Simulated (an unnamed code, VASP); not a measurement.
# Cross-check of SnS2 (Berndtite-2T) between VASP and the unnamed code

Aim: how closely do two programs agree when they are given the same cell, functional and k mesh? The cell is taken from a series of runs on this material, whose earlier steps may have relaxed, scaled, displaced or heated it; both programs get it as it stands.

Calculated with the unnamed code; plane waves, with VASP 6.6.1 beside it; PBE with D3(BJ).

## (1) Set-up

It takes space group P-3m1 (No. 164, trigonal). Conventional cell: a = 3.670 Å, b = 3.670 Å, c = 5.807 Å, α = 90.00°, β = 90.00°, γ = 120.00°. Nearest to S lie 3 Sn at 2.58 Å. Nearest to Sn lie 6 S at 2.58 Å. Farther neighbours and most contacts between anions are not listed.

As a file:

```cif
data_structure
_symmetry_space_group_name_H-M 'P 1'
_symmetry_Int_Tables_number 1
_cell_length_a 3.6695
_cell_length_b 3.6695
_cell_length_c 5.8066
_cell_angle_alpha 90.000
_cell_angle_beta 90.000
_cell_angle_gamma 120.000
_cell_volume 67.71
loop_
_atom_site_label
_atom_site_type_symbol
_atom_site_fract_x
_atom_site_fract_y
_atom_site_fract_z
_atom_site_occupancy
S1 S 0.33333 0.66667 0.25458 1
S2 S 0.66667 0.33333 0.74542 1
Sn3 Sn 0.00000 0.00000 0.00000 1
```

## (2) VASP: zone-centre phonons, PBE with D3(BJ)

Second derivatives magnify differences that forces hide, and they need a tight electronic threshold.

Lines of VASP's logs that name or quote its potential files are left out.

File INCAR:

```
SYSTEM = SnS2
PREC = Accurate
ENCUT = 500
EDIFF = 1E-08
NELM = 120
ISMEAR = 0
SIGMA = 0.01
LREAL = .FALSE.
ALGO = Normal
GGA = PE
IVDW = 12
NBANDS = 19
LORBIT = 11
LWAVE = .FALSE.
LCHARG = .FALSE.
ISIF = 2
IBRION = 6
NFREE = 2
POTIM = 0.015
NSW = 1
LASPH = .TRUE.
GGA_COMPAT = .FALSE.
EFERMI = MIDGAP
KPAR = 2
```

File POSCAR:

```
SnS2
1.0
    3.6695426635      0.0000000000      0.0000000000
   -1.8347713318      3.1779171669      0.0000000000
    0.0000000000      0.0000000000      5.8066488623
S Sn
2 1
Direct
    0.3333333333      0.6666666667      0.2545807223
    0.6666666667      0.3333333333      0.7454192777
    0.0000000000      0.0000000000      0.0000000000
```

File KPOINTS:

```
Automatic mesh
0
Gamma
12 12 8
0 0 0
```

PAW data sets: S and Sn_d (PBE family, release 64).

Run with:

```bash
$ mpirun -np 2 vasp_std
```

Numbers of over 12 decimals in the logs are rounded to 6 here.

What it wrote:

```text
[banner, memory and clock lines left out]
running    2 mpi-ranks, on    1 nodes
 distrk:  each k-point on    1 cores,    2 groups
 distr:  one band on    1 cores,    1 groups

 POSCAR found type information on POSCAR S Sn
 POSCAR found :  2 types and       3 ions
 LDA part: xc-table for (Slater+PW92), standard interpolation
 POSCAR, INCAR and KPOINTS ok, starting setup
 FFT: planning ... GRIDC
 FFT: planning ... GRID_SOFT
 FFT: planning ... GRID
 WAVECAR not read
 entering main loop
       N       E                     dE             d eps       ncg     rms          rms(c)
DAV:   1     0.208170419482E+03    0.20817E+03   -0.12255E+04  5118   0.159E+03
DAV:   2     0.106782687182E+02   -0.19749E+03   -0.19056E+03  5354   0.404E+02
DAV:   3    -0.127882057328E+02   -0.23466E+02   -0.22847E+02  6140   0.120E+02
DAV:   4    -0.136320976836E+02   -0.84389E+00   -0.84206E+00  6193   0.239E+01
DAV:   5    -0.136543635852E+02   -0.22266E-01   -0.22264E-01  7204   0.397E+00    0.863E+00
DAV:   6    -0.131768817738E+02    0.47748E+00   -0.10271E+00  7591   0.111E+01    0.624E+00
DAV:   7    -0.131541485001E+02    0.22733E-01   -0.28619E-01  6008   0.341E+00    0.209E+00
DAV:   8    -0.131538062518E+02    0.34225E-03   -0.26750E-02  6621   0.161E+00    0.646E-01
DAV:   9    -0.131542072541E+02   -0.40100E-03   -0.28285E-03  5776   0.409E-01    0.161E-01
DAV:  10    -0.131542010977E+02    0.61564E-05   -0.37177E-04  6514   0.136E-01    0.746E-02
DAV:  11    -0.131542544325E+02   -0.53335E-04   -0.80477E-05  5366   0.559E-02    0.236E-02
DAV:  12    -0.131542542314E+02    0.20111E-06   -0.35895E-06  6582   0.133E-02    0.155E-02
DAV:  13    -0.131542561333E+02   -0.19019E-05   -0.38607E-06  5383   0.143E-02    0.566E-03
DAV:  14    -0.131542561365E+02   -0.31505E-08   -0.10232E-07  6413   0.230E-03    0.137E-03
DAV:  15    -0.131542561112E+02    0.25227E-07   -0.22135E-08  4704   0.127E-03    0.614E-04
DAV:  16    -0.131542561132E+02   -0.19395E-08   -0.61632E-09  4504   0.547E-04
   1 F= -.14138547E+02 E0= -.14138547E+02  d E =0.000000E+00
[... from here on, the cycles between the ionic steps are left out ...]
   2 F= -.14138095E+02 E0= -.14138095E+02  d E =0.000000E+00
   3 F= -.14138095E+02 E0= -.14138095E+02  d E =0.000000E+00
   4 F= -.14137348E+02 E0= -.14137348E+02  d E =0.000000E+00
   5 F= -.14137548E+02 E0= -.14137548E+02  d E =0.000000E+00
   6 F= -.14137862E+02 E0= -.14137862E+02  d E =0.000000E+00
   7 F= -.14137862E+02 E0= -.14137862E+02  d E =0.000000E+00
   8 F= -.14136654E+02 E0= -.14136654E+02  d E =0.000000E+00
 Finite differences progress:
  Degree of freedom:   4/  4
  Displacement:        1/  2
  Total:               7/  8
 bond charge predicted
       N       E                     dE             d eps       ncg     rms          rms(c)
DAV:   1    -0.131405221087E+02    0.11839E-01   -0.43390E+00  6514   0.119E+01    0.591E-01
DAV:   2    -0.131524056727E+02   -0.11884E-01   -0.13961E-01  7250   0.268E+00    0.244E-01
DAV:   3    -0.131524748726E+02   -0.69200E-04   -0.30238E-03  6022   0.463E-01    0.103E-01
DAV:   4    -0.131523952683E+02    0.79604E-04   -0.19627E-04  7326   0.103E-01    0.621E-02
DAV:   5    -0.131523581111E+02    0.37157E-04   -0.11477E-04  5845   0.797E-02    0.370E-02
DAV:   6    -0.131523602511E+02   -0.21400E-05   -0.22614E-05  6698   0.345E-02    0.296E-02
DAV:   7    -0.131523608342E+02   -0.58313E-06   -0.61766E-06  5385   0.146E-02    0.269E-03
DAV:   8    -0.131523609848E+02   -0.15059E-06   -0.51699E-07  5899   0.601E-03    0.607E-03
DAV:   9    -0.131523609937E+02   -0.89231E-08   -0.34523E-08  5830   0.135E-03
   9 F= -.14136654E+02 E0= -.14136654E+02  d E =0.000000E+00
 Finite differences progress:
  Degree of freedom:   4/  4
  Displacement:        2/  2
  Total:               8/  8
```

From OUTCAR (step 2):

```text
ion  position               nearest neighbor table
   1  0.333  0.667  0.255-   3 2.58   3 2.58   3 2.58
   2  0.667  0.333  0.745-   3 2.58   3 2.58   3 2.58
   3  0.000  0.000  0.000-   1 2.58   2 2.58   2 2.58   1 2.58   2 2.58   1 2.58

  LATTYP: Found a hexagonal cell.
 ALAT       =     3.6695426635
 C/A-ratio  =     1.5823903398

 Subroutine GETGRP returns: Found 12 space group operations
 (whereof 12 operations were pure point group operations)

The static configuration has the point symmetry D_3d.

 Found    131 irreducible k-points:

   k-points           NKPTS =    131   k-points in BZ     NKDIM =    131   number of bands    NBANDS=     19

   dimension x,y,z NGX =    28 NGY =   28 NGZ =   42
   dimension x,y,z NGXF=    56 NGYF=   56 NGZF=   84

   ENCUT  =  500.0 eV  36.75 Ry    6.06 a.u.   6.69  6.69 10.59*2*pi/ulx,y,z

   NELECT =      26.0000    total number of electrons

 k-points in reciprocal lattice and weights: Automatic mesh
   0.00000000  0.00000000  0.00000000       0.001
   0.08333333 -0.00000000  0.00000000       0.005
   0.16666667 -0.00000000  0.00000000       0.005
   0.25000000  0.00000000  0.00000000       0.005
   0.33333333 -0.00000000  0.00000000       0.005
   0.41666667 -0.00000000  0.00000000       0.005
   0.50000000  0.00000000  0.00000000       0.003
   0.08333333  0.08333333  0.00000000       0.005
   0.16666667  0.08333333  0.00000000       0.010
[...]
0.33333333  0.25000000  0.50000000       0.010
   0.33333333  0.33333333  0.50000000       0.002

 Edisp (eV)   -0.98429

 average (electrostatic) potential at core
       1 -85.6912       2 -85.7754       3-101.7739

 E-fermi :   5.4799

 k-point     1 :       0.0000    0.0000    0.0000
  band No.  band energies     occupation
    ...
      9       4.0879      2.00000
     10       4.0879      2.00000
     11       4.3587      2.00000
     12       4.3587      2.00000
     13       4.8300      2.00000
     14       6.5612      0.00000
     15       8.3587      0.00000
     16      10.1491      0.00000
     17      10.1491      0.00000
     18      13.8040      0.00000
    ...

 k-point     2 :       0.0833   -0.0000    0.0000
  band No.  band energies     occupation
    ...
      9       3.3730      2.00000
     10       3.7906      2.00000
     11       4.0836      2.00000
     12       4.5159      2.00000
     13       4.8378      2.00000
     14       7.0272      0.00000
     15       8.7534      0.00000
     16       9.9382      0.00000
     17      10.2874      0.00000
     18      13.6049      0.00000
    ...

 k-point     3 :       0.1667   -0.0000    0.0000
  band No.  band energies     occupation
    ...
      9       2.2414      2.00000
     10       3.3315      2.00000
     11       3.3532      2.00000
     12       4.6123      2.00000
     13       4.7766      2.00000
     14       7.5328      0.00000
     15       9.1770      0.00000
     16      10.1642      0.00000
     17      10.5921      0.00000
     18      12.6230      0.00000
    ...

 Edisp (eV)   -0.98429

  Total      -0.05799    -0.05799    -0.04622     0.00000     0.00000     0.00000
  in kB      -1.37201    -1.37201    -1.09364     0.00000     0.00000     0.00000
  external pressure =       -1.28 kB  Pullay stress =        0.00 kB

  energy-cutoff  :      500.00
  volume of cell :       67.71
      direct lattice vectors                 reciprocal lattice vectors
     3.669542664  0.000000000  0.000000000     0.272513523  0.157335756  0.000000000
    -1.834771332  3.177917167  0.000000000     0.000000000  0.314671512  0.000000000
     0.000000000  0.000000000  5.806648862     0.000000000  0.000000000  0.172216372

 POSITION                                       TOTAL-FORCE (eV/Angst)
 -----------------------------------------------------------------------------------
     -0.00000      2.11861      1.47826         0.000000     -0.000000     -0.133330
      1.83477      1.05931      4.32839        -0.000000      0.000000     -0.121465
      0.00000      0.00000     -0.01500        -0.000000     -0.000000      0.254796
 -----------------------------------------------------------------------------------
    total drift:                               -0.000000     -0.000000     -0.001375

  FREE ENERGIE OF THE ION-ELECTRON SYSTEM (eV)
  ---------------------------------------------------
  free  energy   TOTEN  =       -14.1366544172 eV

  energy  without entropy=      -14.1366544172  energy(sigma->0) =      -14.13665442

 Eigenvectors and eigenvalues of the dynamical matrix
 ----------------------------------------------------

   1 f  =    9.996050 THz    62.807033 2PiTHz  333.432332 cm-1    41.340322 meV
             X         Y         Z           dx          dy          dz
     -0.000000  2.118611  1.478261     0.000000    0.000000   -0.570083
      1.834771  1.059306  4.328388     0.000000    0.000000   -0.570083
      0.000000  0.000000  0.000000    -0.000000    0.000000    0.591617

   2 f  =    9.206876 THz    57.848507 2PiTHz  307.108321 cm-1    38.076562 meV
             X         Y         Z           dx          dy          dz
     -0.000000  2.118611  1.478261    -0.000000    0.000000   -0.707107
      1.834771  1.059306  4.328388    -0.000000    0.000000    0.707107
      0.000000  0.000000  0.000000     0.000000   -0.000000    0.000000

   3 f  =    6.176444 THz    38.807742 2PiTHz  206.023992 cm-1    25.543708 meV
             X         Y         Z           dx          dy          dz
     -0.000000  2.118611  1.478261     0.313453   -0.633835   -0.000000
      1.834771  1.059306  4.328388    -0.313453    0.633835    0.000000
      0.000000  0.000000  0.000000     0.000000    0.000000    0.000000

   4 f  =    6.176444 THz    38.807742 2PiTHz  206.023992 cm-1    25.543708 meV
             X         Y         Z           dx          dy          dz
     -0.000000  2.118611  1.478261    -0.633835   -0.313453   -0.000000
      1.834771  1.059306  4.328388     0.633835    0.313453    0.000000
      0.000000  0.000000  0.000000    -0.000000   -0.000000    0.000000

   5 f  =    5.995576 THz    37.671316 2PiTHz  199.990894 cm-1    24.795700 meV
             X         Y         Z           dx          dy          dz
     -0.000000  2.118611  1.478261    -0.252525    0.510619    0.000000
      1.834771  1.059306  4.328388    -0.252525    0.510619    0.000000
      0.000000  0.000000  0.000000     0.262633   -0.531058    0.000000

   6 f  =    5.995576 THz    37.671316 2PiTHz  199.990894 cm-1    24.795700 meV
             X         Y         Z           dx          dy          dz
     -0.000000  2.118611  1.478261    -0.510619   -0.252525    0.000000
      1.834771  1.059306  4.328388    -0.510619   -0.252525   -0.000000
      0.000000  0.000000  0.000000     0.531058    0.262633    0.000000

   7 f/i=    0.001560 THz     0.009801 2PiTHz    0.052035 cm-1     0.006451 meV
             X         Y         Z           dx          dy          dz
     -0.000000  2.118611  1.478261    -0.418220    0.024329    0.000000
      1.834771  1.059306  4.328388    -0.418220    0.024329   -0.000000
      0.000000  0.000000  0.000000    -0.804246    0.046785    0.000000

   8 f/i=    0.001560 THz     0.009801 2PiTHz    0.052035 cm-1     0.006451 meV
             X         Y         Z           dx          dy          dz
     -0.000000  2.118611  1.478261    -0.024329   -0.418220    0.000000
      1.834771  1.059306  4.328388    -0.024329   -0.418220    0.000000
      0.000000  0.000000  0.000000    -0.046785   -0.804246    0.000000

   9 f/i=    0.007749 THz     0.048690 2PiTHz    0.258489 cm-1     0.032049 meV
             X         Y         Z           dx          dy          dz
     -0.000000  2.118611  1.478261     0.000000    0.000000   -0.418337
      1.834771  1.059306  4.328388     0.000000    0.000000   -0.418337
      0.000000  0.000000  0.000000    -0.000000    0.000000   -0.806219

 ELASTIC MODULI CONTR FROM IONIC RELAXATION (kBar)
 Direction    XX          YY          ZZ          XY          YZ          ZX
 --------------------------------------------------------------------------------
 XX        -172.0860   -166.6746   -391.7533      0.0000     30.1208     -0.0000
 YY        -166.6746   -172.0860   -391.7533      0.0000    -30.1208      0.0000
 ZZ        -391.7533   -391.7533   -906.0716      0.0000     -0.0000      0.0000
 XY           0.0000      0.0000      0.0000     -2.7057      0.0000     30.1208
 YZ          30.1208    -30.1208     -0.0000      0.0000   -335.3152      0.0000
 ZX          -0.0000      0.0000      0.0000     30.1208      0.0000   -335.3152
 --------------------------------------------------------------------------------

 total charge
# of ion       s       p       d       tot
------------------------------------------
    1        1.367   2.333   0.000   3.699
    2        1.367   2.333   0.000   3.699
    3        1.023   1.029  10.138  12.190
--------------------------------------------------
tot          3.756   5.694  10.138  19.589

[... 3 further parts left out ...]
```

CONTCAR:

```
SnS2
   1.00000000000000
     3.6695426635000001    0.0000000000000000    0.0000000000000000
    -1.8347713318000001    3.1779171668999999    0.0000000000000000
     0.0000000000000000    0.0000000000000000    5.8066488623000003
  S               Sn
     2     1
Direct
     0.3333333332999970    0.6666666667000030    0.2545807222999983
     0.6666666667000030    0.3333333332999970    0.7454192777000017
     0.0000000000000000    0.0000000000000000   -0.0025832455785967
```

The last energy, forces, stress and levels in OUTCAR belong to the last displaced cell, not to the cell of POSCAR.

Levels, forces or a CONTCAR printed for this step are those of its last displaced cell, not of the structure at rest.

[end of part 1 of 2]

[Lines on the potential files, build, host, timing and source positions are cut from VASP's logs without a mark.]

[Logs are printed without paths, hosts, clocks, repeated set-up lines and the standing remarks that a program may print on its own settings, such as how far it seeks lower states.]

[Hosts, paths, dates, database ids (printed as entryN), source tags and the programs' standing remarks are cut or masked in the printed files.]

[VASP runs that did not converge can be left out without a line of their own.]
